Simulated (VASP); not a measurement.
## TbCu2S2 under changes of volume

One of the cells (16.909 Å³/atom); the others are scaled copies at fixed shape and fractional positions:

```
Tb Cu S
1.0
     3.92742    0.00000    0.00000
    -1.96371    3.40124    0.00000
     0.00000    0.00000    6.32912
Tb Cu S
1 2 2
Direct
  0.00000 0.00000 0.00000
  0.33333 0.66667 0.32851
  0.66667 0.33333 0.67149
  0.33333 0.66667 0.72949
  0.66667 0.33333 0.27051
```

The cell comes from a database or a generator and needn't be the stable form of this composition.

* Program: VASP 6.6.1
* Functional: PBE
* Potentials or basis: VASP PAW PBE potentials, release 64 (Tb, Cu, S)
* Cutoff: 520 eV
* k mesh: 8 × 8 × 4
* Occupations: fermi-dirac, width 0.05 eV
* Spin: collinear spin, ferromagnetic start
* Starting moments: [6.0, 0.6, 0.6, 0.0, 0.0] μB

```csv
volume (Å³/atom),energy over the lowest point (meV/atom),pressure (GPa),moment (μB per cell),largest force (eV/Å)
16.219,30.35,7.9,5.50,0.324
16.564,15.99,5.5,5.49,0.282
16.909,6.44,3.5,5.49,0.242
17.599,0.00,-0.1,5.48,0.171
17.944,?,?,?,?
```

What does the run at 17.944 Å³/atom give?

Energy over the lowest point 2.21 meV/atom; pressure -1.8 GPa; moment 5.48 μB per cell; largest force 0.140 eV/Å.

Worked out: A Birch-Murnaghan fit of order 2 (a polynomial in V^(-2/3)) to the other rows has its minimum at 17.54 Å³/atom with B0 = V·E''(V) = 86 GPa at fixed shape and positions, which overstates the stiffness. It gives 2.33 meV/atom at 17.944 Å³/atom, against the run's 2.21, and -dE/dV = -1.9 GPa, against -1.8. A straight line through the other rows of the moment, of slope -0.0133 μB per Å³/atom, extrapolates to 5.48 μB, against the run's 5.48.

Energies are extrapolated to zero smearing.

Caveats: the magnetic or orbital state may not be the lowest; without U or exact exchange the f levels are misplaced, which can close gaps and shift moments and volumes.

Cost: 5 timed runs behind this (PBE equation of state; inputs of 5 atoms) needed 6.9 to 9.9 min of wall time each (median 8.5 min), on one MPI rank of Intel Xeon Platinum 8559C (Emerald Rapids). Launch command: `mpirun -np 1 vasp_std > vasp.out`. The hosts were shared with other jobs, which can slow a run.
